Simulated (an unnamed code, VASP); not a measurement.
# La3In: VASP beside the unnamed code

One calculation is typed for both programs; each brings its own data sets and cutoff. How far apart do they land?

Program: the unnamed code. Level of theory: plane waves, with VASP 6.6.1 beside it; relaxation of cell and atoms at PBE. Results are calculated unless marked as measured.

### Step 1. The starting structure

The structure is cubic, space group Pm-3m (No. 221). Conventional cell: a = 5.085 Å, b = 5.085 Å, c = 5.085 Å, α = 90.00°, β = 90.00°, γ = 90.00°. Nearest to La lie 8 La at 3.60 Å and 4 In at 3.60 Å. In has 12 La at 3.60 Å nearest. Farther neighbours are not listed.

Coordinates:

```cif
data_structure
_symmetry_space_group_name_H-M 'P 1'
_symmetry_Int_Tables_number 1
_cell_length_a 5.0854
_cell_length_b 5.0854
_cell_length_c 5.0854
_cell_angle_alpha 90.000
_cell_angle_beta 90.000
_cell_angle_gamma 90.000
_cell_volume 131.52
loop_
_atom_site_label
_atom_site_type_symbol
_atom_site_fract_x
_atom_site_fract_y
_atom_site_fract_z
_atom_site_occupancy
La1 La 0.00000 0.50000 0.50000 1
La2 La 0.50000 0.00000 0.50000 1
La3 La 0.50000 0.50000 0.00000 1
In4 In 0.00000 0.00000 0.00000 1
```

### Step 2. The unnamed code: relaxation of cell and atoms, PBE

The unnamed code runs on its default PAW (the set named soft_2) files.

The relaxed volume is the usual yardstick between codes: its relative difference is about their pressure difference at one cell divided by the bulk modulus.

input.yaml

```yaml
crystal:
  lattice:
    - [5.0854, 0.0, 0.0]
    - [0.0, 5.0854, 0.0]
    - [0.0, 0.0, 5.0854]
  atoms:
    - { symbol: La, position: [0.0, 0.5, 0.5] }
    - { symbol: La, position: [0.5, 0.0, 0.5] }
    - { symbol: La, position: [0.5, 0.5, 0.0] }
    - { symbol: In, position: [0.0, 0.0, 0.0] }
hamiltonian:
  xc: pbe
  pseudopotentials: { kind: paw }
kpoints:
  mp_grid: { grid: [4, 4, 4] }
scf:
  occupations: { method: fermi_dirac, width: 0.05 }
relax:
  f_tol: 0.01
  max_steps: 60
  cell: { stress_tol: 0.05 }
output:
  forces: true
  stress: true
```

On the command line:

```sh
> dft run input.yaml --threads 4 --pin off --max-ram 9216MiB --backend cpu --events-out ev --progress --plain --runs-dir out
```

Numbers of over 12 decimals in the logs are rounded to 6 here.

The log of the run:

```text
Engine: dft, aarch64-unknown-linux-gnu
Pseudopotentials: kind: paw
Pseudopotential: La, paw, valence charge 11, recommended cutoff 420 eV (normal), La.paw
Pseudopotential: In, paw, valence charge 13, recommended cutoff 420 eV (normal), In.paw
Functional definition: PBE
  parameter kappa = 0.804
  parameter beta = 0.066725
  exchange = pbe_x(kappa = kappa, mu = beta*pi^2/3)
  correlation = pbe_c(beta = beta)
Crystal: 4 atoms, lattice volume = 131.515 Å³
Basis set: ecut = 420 eV, 2553 PW (Γ), exchange–correlation on 72×72×72 points (8 copies of the dense FFT grid, shifted against one another)
Bands: 28, of which v1, the nominal top of the filled ones, is band 23 counted from 1 (22 counted from 0)
Symmetry: 48 space group operations
Space group: Pm-3m (ITA 221), of the structure as read, at distance tolerance 5.1e-5 Å
k-points: 10 of 64
Non-local potential: La, projectors of the file, l = 0: 3, l = 1: 2, l = 2: 2, l = 3: 3
Non-local potential: In, projectors of the file, l = 0: 2, l = 1: 2, l = 2: 2, l = 3: 2
PAW form: soft (Blöchl's): semilocal exchange-correlation on the pseudo side does not see the compensation charge
PAW one-centre angular grid: La, 590 points (default); XC on 64 Gauss nodes
PAW one-centre angular grid: In, 590 points (default); XC on 64 Gauss nodes
Initial density: superposition of atomic densities (neutral atoms: chi_scale 0, normalization atom), corrected by the library's trained network
Initial wavefunctions: pseudopotential atomic-orbital guess
Functional: x = pbe(κ = 0.804, μ = 0.219515), c = pbe(β = 0.066725)
SCF iter   1: F=—  HF=-24349.326329 eV  |F-HF|=—  |Δ(HF+E_count)|=         —  Δρ=3.42e-3  dr2=2.91e-2  ethr=1.77e-3  ⟨swp⟩=5.8  Hψ=1311  notcnv=0
preconditioner: auto → Kerker (q_TF=auto, 2.290 Å⁻¹)  [metal: Δε(μ)=0.008 eV  Ē_g=12.073 eV  σ=0.050 eV  W_gap=0.04  n_scr=26 (ndim 8)  ℏωp=20.5 eV  f_vac=0.000  D(μ)=9.17/eV (n_scr^D=92)]
SCF iter   2: F=—  HF=-24349.321634 eV  |F-HF|=—  |Δ(HF+E_count)|=   4.69e-3  Δρ=2.16e-3  dr2=1.23e-2  ethr=6.33e-5  ⟨swp⟩=2.4  Hψ=488  notcnv=0
SCF iter   3: F=—  HF=-24349.319448 eV  |F-HF|=—  |Δ(HF+E_count)|=   2.19e-3  Δρ=4.62e-4  dr2=3.48e-4  ethr=2.68e-5  ⟨swp⟩=2.1  Hψ=387  notcnv=0
SCF iter   4: F=—  HF=-24349.319398 eV  |F-HF|=—  |Δ(HF+E_count)|=   4.98e-5  Δρ=1.61e-4  dr2=4.20e-5  ethr=7.56e-7  ⟨swp⟩=2.1  Hψ=460  notcnv=0
SCF iter   5: F=—  HF=-24349.319485 eV  |F-HF|=—  |Δ(HF+E_count)|=   8.76e-5  Δρ=3.17e-5  dr2=1.79e-6  ethr=9.14e-8  ⟨swp⟩=2.1  Hψ=468  notcnv=0
SCF iter   6: F=-24349.319485 eV  HF=-24349.319485 eV  |F-HF|=1.18e-8  |Δ(HF+E_count)|=   9.15e-8  Δρ=8.01e-6  dr2=6.87e-8  ethr=2.17e-10  ⟨swp⟩=3.9  Hψ=1300  notcnv=0
SCF 1 converged in 6 iterations: F = -24349.319485 eV  dr2 = 6.87e-8
  greatest PAW one-centre occupation: 0.979 electrons in one spin orbital (limit 2), on the In atom at site 3 (counted from 0), in its partial waves of l = 2
relax step   1: F+E_penalty+E_count = -24349.31948544 eV  Δ(F+E_penalty+E_count) = +0.000e0 eV  max|allowed force component| = 3.747e-29 eV/Å  Δτ_max = 0.0000 Å  P = -0.198 GPa  Ω = 131.515 Å³  (6 SCF iters, dr2 threshold 1.00e-7 eV, accepted)
[...]
relax step   2: F+E_penalty+E_count = -24349.31994770 eV  Δ(F+E_penalty+E_count) = -4.623e-4 eV  max|allowed force component| = 1.019e-29 eV/Å  Δτ_max = 0.0000 Å  P = +0.012 GPa  Ω = 130.804 Å³  energy of the carried Pulay correction = +4.860e-5 eV  (5 SCF iters, dr2 threshold 9.78e-8 eV, accepted)
[...]
relax step   3: F+E_penalty+E_count = -24349.31988870 eV  Δ(F+E_penalty+E_count) = +5.900e-5 eV  max|allowed force component| = 1.275e-29 eV/Å  Δτ_max = 0.0000 Å  P = +0.013 GPa  Ω = 130.804 Å³  stress off target by 1.27e-2 GPa  SCF on the basis re-selected at this cell (its energy is not comparable with the rows above)  (5 SCF iters)
basis re-selected at this cell: Δ(F+E_penalty+E_count) = +5.900e-5 eV, ΔP = +0.000 GPa vs the last step (what re-selecting the basis moved, of the pressure what is left beyond the Pulay correction that the steps carried, after the strain that the cell walked since its last selection, with what the two solves' SCF thresholds leave and, on support functions, any second-order correction that the steps lacked; it is no m [...]
SCF converged after 5 iterations
Free energy (F): -24349.319889 eV
Harris-Foulkes:  -24349.319889 eV  (|F-HF|=3.64e-12)
Internal energy: -24349.251147 eV  (E = F + TS)
E sigma→0 (E₀):  -24349.285518 eV
Entropy (-TS):   -0.068742 eV (-17.185 meV/atom)
Fermi energy:    11.381052 eV
--- Per-component energies (eV) ---
  E_band       = -124.142977
  E_kinetic    = 823.414425
  E_local      = -2110.161746  (includes V_loc(G=0)·N_el)
  E_nonlocal   = 649.763961
  E_hartree    = 773.474731
  E_xc         = -634.702540
  E_vxc        = -543.940035  (∫ρ·V_xc dr)
  E_paw        = -20401.410152  (= ΣΔE_a)
  E_vpaw       = -490.169050  (= ΣTr[D̂ρ^β])
  E_aug_tail   = 0.000024  (compensation charges beyond the density's cutoff)
  E_ewald      = -3449.629850
  E_smearing   = -0.068742  (= −TS)
  E_closure    = 0.000000  (closes the sum)
  Σ components = -24349.319889   (vs F -24349.319889, Δ=0.00e0)
--- Forces (eV/Å), atoms counted from 1 ---
  atom   1  La     0.00000000     0.00000000    -0.00000000
  atom   2  La     0.00000000     0.00000000     0.00000000
  atom   3  La     0.00000000     0.00000000     0.00000000
  atom   4  In    -0.00000000     0.00000000    -0.00000000
  max |Σ_I F_I| component: 3.21e-29 eV/Å
--- Stress (GPa, compression-positive) ---
        0.012739       0.000000      -0.000000
        0.000000       0.012739       0.000000
       -0.000000       0.000000       0.012739
  P = ⅓ Tr σ = 0.0127 GPa (0.127 kbar)
--- Relaxed structure (2 steps of the walk, 2 accepted, 1 SCFs on fresh bases) ---
  F+E_penalty+E_count = -24349.31988870 eV   max|allowed force component| = 1.275e-29 eV/Å   (the final SCF, on the basis selected at the relaxed cell)
  cell:  # Å, volume = 130.8044 Å³
    - [5.076224, 0, 0]
    - [0, 5.076224, 0]
    - [0, 0, 5.076224]
  atoms:
    - { symbol: La, position: [0, 0.500000, 0.500000] }
    - { symbol: La, position: [0.500000, 0, 0.500000] }
    - { symbol: La, position: [0.500000, 0.500000, 0] }
    - { symbol: In, position: [0, 0, 0] }
```

The job ended after 1.8 s (4 threads of Arm Neoverse V2, shared host; peak memory 0.48 GiB).

### Step 3. VASP: relaxation of cell and atoms, PBE

The same cell, functional, mesh and smearing now go to VASP, with its own data sets and cutoff.

Lines of VASP's logs that name or quote its potential files are left out.

INCAR

```
SYSTEM = La3In
PREC = Accurate
ENCUT = 520
EDIFF = 1E-06
NELM = 100
ISMEAR = -1
SIGMA = 0.05
LREAL = .FALSE.
ALGO = Normal
GGA = PE
NBANDS = 29
LORBIT = 11
LWAVE = .FALSE.
LCHARG = .FALSE.
KPAR = 2
IBRION = 2
NSW = 60
ISIF = 3
EDIFFG = -0.01
```

POSCAR

```
La3In
1.0
    5.0854000000      0.0000000000      0.0000000000
    0.0000000000      5.0854000000      0.0000000000
    0.0000000000      0.0000000000      5.0854000000
La In
3 1
Direct
    0.0000000000      0.5000000000      0.5000000000
    0.5000000000      0.0000000000      0.5000000000
    0.5000000000      0.5000000000      0.0000000000
    0.0000000000      0.0000000000      0.0000000000
```

KPOINTS

```
Automatic mesh
0
Gamma
4 4 4
0 0 0
```

Potentials, in the order of the species: La and In_d (PBE family, release 64).

On the command line:

```sh
> mpirun -np 2 vasp_std
```

The log of the run:

```text
[banner, memory and clock lines left out]
running    2 mpi-ranks, on    1 nodes
 distrk:  each k-point on    1 cores,    2 groups
 distr:  one band on    1 cores,    1 groups

 POSCAR found type information on POSCAR LaIn
 POSCAR found :  2 types and       4 ions
 LDA part: xc-table for (Slater+PW92), standard interpolation
 POSCAR, INCAR and KPOINTS ok, starting setup
 FFT: planning ... GRIDC
 FFT: planning ... GRID_SOFT
 FFT: planning ... GRID
 WAVECAR not read
 entering main loop
       N       E                     dE             d eps       ncg     rms          rms(c)
DAV:   1     0.584439995282E+03    0.58444E+03   -0.16616E+04   580   0.229E+03
DAV:   2     0.129635068858E+03   -0.45480E+03   -0.44326E+03   860   0.459E+02
DAV:   3     0.290917187327E+01   -0.12673E+03   -0.12456E+03   836   0.287E+02
DAV:   4    -0.158756020293E+02   -0.18785E+02   -0.18220E+02  1080   0.108E+02
DAV:   5    -0.182048989275E+02   -0.23293E+01   -0.22252E+01  1144   0.361E+01    0.617E+00
DAV:   6    -0.183523348373E+02   -0.14744E+00   -0.41361E+00  1016   0.151E+01    0.278E+00
DAV:   7    -0.184045645408E+02   -0.52230E-01   -0.59242E-01  1152   0.644E+00    0.122E+00
DAV:   8    -0.184117192752E+02   -0.71547E-02   -0.89406E-02  1128   0.230E+00    0.260E-01
DAV:   9    -0.184131119932E+02   -0.13927E-02   -0.14355E-02  1160   0.915E-01    0.693E-02
DAV:  10    -0.184133426399E+02   -0.23065E-03   -0.25544E-03  1136   0.380E-01    0.336E-02
DAV:  11    -0.184133989033E+02   -0.56263E-04   -0.46595E-04  1144   0.156E-01    0.897E-03
DAV:  12    -0.184134056737E+02   -0.67703E-05   -0.94839E-05   920   0.640E-02    0.576E-03
DAV:  13    -0.184134082493E+02   -0.25756E-05   -0.20172E-05   800   0.305E-02    0.225E-03
DAV:  14    -0.184134091064E+02   -0.85713E-06   -0.45909E-06   768   0.154E-02
   1 F= -.18413409E+02 E0= -.18379239E+02  d E =-.184134E+02
 curvature:   0.00 expect dE= 0.000E+00 dE for cont linesearch  0.000E+00
 trial: gam= 0.00000 g(F)=  0.000E+00 g(S)=  0.978E-03 ort = 0.000E+00 (trialstep = 0.100E+01)
 search vector abs. value=  0.978E-03
 bond charge predicted
       N       E                     dE             d eps       ncg     rms          rms(c)
DAV:   1    -0.184254041950E+02   -0.11996E-01   -0.35924E-01   689   0.584E+00    0.580E-01
DAV:   2    -0.184162122354E+02    0.91920E-02   -0.34039E-02   886   0.256E+00    0.263E-01
DAV:   3    -0.184138394623E+02    0.23728E-02   -0.16560E-02   824   0.117E+00    0.105E-01
DAV:   4    -0.184138197158E+02    0.19747E-04   -0.12524E-03   990   0.349E-01    0.534E-02
DAV:   5    -0.184138144975E+02    0.52183E-05   -0.18222E-04  1136   0.109E-01    0.258E-02
DAV:   6    -0.184138243915E+02   -0.98940E-05   -0.23852E-05  1000   0.421E-02    0.825E-03
DAV:   7    -0.184138297169E+02   -0.53253E-05   -0.50885E-06   712   0.168E-02    0.272E-03
DAV:   8    -0.184138295463E+02    0.17059E-06   -0.72549E-07   440   0.166E-02
   2 F= -.18413830E+02 E0= -.18379947E+02  d E =-.420440E-03
 trial-energy change:   -0.000420  1 .order   -0.000413   -0.000978    0.000152
 step:   0.8699(harm=  0.8652)  dis= 0.00000  next Energy=   -18.413839 (dE=-0.430E-03)
 reached required accuracy - stopping structural energy minimisation
```

OUTCAR, selected parts (step 3):

```text
ion  position               nearest neighbor table
   1  0.000  0.500  0.500-   2 3.60   3 3.60   4 3.60   3 3.60   4 3.60   2 3.60   4 3.60   4 3.60
                             2 3.60   3 3.60   3 3.60   2 3.60
   2  0.500  0.000  0.500-   1 3.60   3 3.60   4 3.60   3 3.60   4 3.60   1 3.60   3 3.60   3 3.60
                             1 3.60   4 3.60   4 3.60   1 3.60
   3  0.500  0.500  0.000-   1 3.60   2 3.60   4 3.60   1 3.60   2 3.60   2 3.60   4 3.60   2 3.60
                             1 3.60   4 3.60   1 3.60   4 3.60
   4  0.000  0.000  0.000-   1 3.60   2 3.60   3 3.60   1 3.60   2 3.60   1 3.60   3 3.60   1 3.60
                             2 3.60   3 3.60   2 3.60   3 3.60

  LATTYP: Found a simple cubic cell.
 ALAT       =     5.0854000000

 Subroutine GETGRP returns: Found 48 space group operations
 (whereof 48 operations were pure point group operations)

The static configuration has the point symmetry O_h .

 Found     10 irreducible k-points:

   k-points           NKPTS =     10   k-points in BZ     NKDIM =     10   number of bands    NBANDS=     29

   dimension x,y,z NGX =    40 NGY =   40 NGZ =   40
   dimension x,y,z NGXF=    80 NGYF=   80 NGZF=   80

   ENCUT  =  520.0 eV  38.22 Ry    6.18 a.u.   9.46  9.46  9.46*2*pi/ulx,y,z

   NELECT =      46.0000    total number of electrons

 k-points in reciprocal lattice and weights: Automatic mesh
   0.00000000  0.00000000  0.00000000       0.016
   0.25000000  0.00000000  0.00000000       0.094
   0.50000000  0.00000000  0.00000000       0.047
   0.25000000  0.25000000  0.00000000       0.188
   0.50000000  0.25000000  0.00000000       0.188
   0.50000000  0.50000000  0.00000000       0.047
   0.25000000  0.25000000  0.25000000       0.125
   0.50000000  0.25000000  0.25000000       0.188
   0.50000000  0.50000000  0.25000000       0.094
   0.50000000  0.50000000  0.50000000       0.016

 average (electrostatic) potential at core
       1 -96.0418       2 -96.0418       3 -96.0418       4 -92.4124

 E-fermi :   8.1491

 k-point     1 :       0.0000    0.0000    0.0000
  band No.  band energies     occupation
    ...
     20       7.2985      2.00000
     21       7.2985      2.00000
     22       7.3096      2.00000
     23       7.3096      2.00000
     24       7.3096      2.00000
     25       8.9893      0.00000
     26       8.9893      0.00000
     27       8.9893      0.00000
     28       9.6393      0.00000
     29      10.0097      0.00000

 k-point     2 :       0.2500    0.0000    0.0000
  band No.  band energies     occupation
    ...
     20       6.6695      2.00000
     21       7.4415      2.00000
     22       7.4437      2.00000
     23       7.4437      2.00000
     24       7.8648      1.99324
     25       8.9081      0.00000
     26       8.9244      0.00000
     27       8.9244      0.00000
     28       9.4549      0.00000
     29       9.7906      0.00000

 k-point     3 :       0.5000    0.0000    0.0000
  band No.  band energies     occupation
    ...
     19       5.6893      2.00000
     20       6.9011      2.00000
     21       7.4452      2.00000
     22       7.4452      2.00000
     23       7.6076      1.99996
     24       8.7782      0.00001
     25       9.2170      0.00000
     26       9.2881      0.00000
     27       9.3635      0.00000
     28       9.3635      0.00000
    ...

  Total        0.0256007      0.0256007      0.0256007      0.0000000      0.0000000     -0.0000000
  in kB        0.3137425      0.3137425      0.3137425      0.0000000      0.0000000     -0.0000000
  external PRESSURE =       0.3137425 kB  Pullay stress =       0.0000000 kB

  energy-cutoff  :      520.00
  volume of cell :      130.73
      direct lattice vectors                 reciprocal lattice vectors
     5.075318354  0.000000000  0.000000000     0.197031975 -0.000000000  0.000000000
     0.000000000  5.075318354  0.000000000     0.000000000  0.197031975 -0.000000000
    -0.000000000  0.000000000  5.075318354    -0.000000000 -0.000000000  0.197031975

 POSITION                                       TOTAL-FORCE (eV/Angst)
 -----------------------------------------------------------------------------------
      0.00000      2.53766      2.53766        -0.000000      0.000000      0.000000
      2.53766      0.00000      2.53766        -0.000000      0.000000      0.000000
      2.53766      2.53766      0.00000         0.000000     -0.000000      0.000000
      0.00000      0.00000      0.00000        -0.000000     -0.000000      0.000000
 -----------------------------------------------------------------------------------
    total drift:                                0.000000     -0.000000     -0.000000

  FREE ENERGIE OF THE ION-ELECTRON SYSTEM (eV)
  ---------------------------------------------------
  free  energy   TOTEN  =       -18.4138295463 eV

  energy  without entropy=      -18.3460649474  energy(sigma->0) =      -18.37994725

 reached required accuracy - stopping structural energy minimisation

 total charge
# of ion       s       p       d       f       tot
--------------------------------------------------
    1        2.050   5.567   0.913   0.094   8.623
    2        2.050   5.567   0.913   0.094   8.623
    3        2.050   5.567   0.913   0.094   8.623
    4        0.893   0.713   9.818   0.000  11.424
--------------------------------------------------
tot          7.042  17.414  12.556   0.281  37.293

[... 3 further parts left out ...]
```

### Step 4. Comparison

Known differences besides the PAW data sets themselves: both relaxations stop at a tolerance, which leaves soft axes loose, and VASP keeps its plane-wave basis; the cutoff is 420 eV in the unnamed code and 520 eV in VASP; VASP leaves aspherical gradient terms in its spheres out (LASPH is not set), the unnamed code keeps them; the unnamed code adds a Pulay correction to the stress that steers its cell, VASP none. Total energies have different zeros and are not compared.

Compared:

```
                                         quantity  unnamed   VASP  difference
                                      volume (Å³)  130.80  130.73     +0.05 %
edge a after relaxation, in the typed setting (Å)   5.076   5.075     +0.02 %
```

The walks stopped with 0.01 GPa left in the unnamed code and 0.03 GPa in VASP; each walk ends within a tolerance, so the volume difference is uncertain by about these residues over the bulk modulus, most in soft cells.

### Step 5. Outcome

| Quantity | Value |
| --- | --- |
| difference in volume (relaxation of cell and atoms, PBE) | 0.054 % |

**Reading.** The difference in volume is 0.054 % (relaxation of cell and atoms, PBE), within the 1.2 % picked in this series as the mark of a large difference, as far as the stopping tolerances let one tell. Differences of this kind measure data sets and numerical settings, not the functional's error against experiment.

[Lines on the potential files, build, host, timing and source positions are cut from VASP's logs without a mark.]

[Logs are printed without paths, hosts, clocks, repeated set-up lines and the standing remarks that a program may print on its own settings, such as how far it seeks lower states.]

[Hosts, paths, dates, database ids (printed as entryN), source tags and the programs' standing remarks are cut or masked in the printed files.]
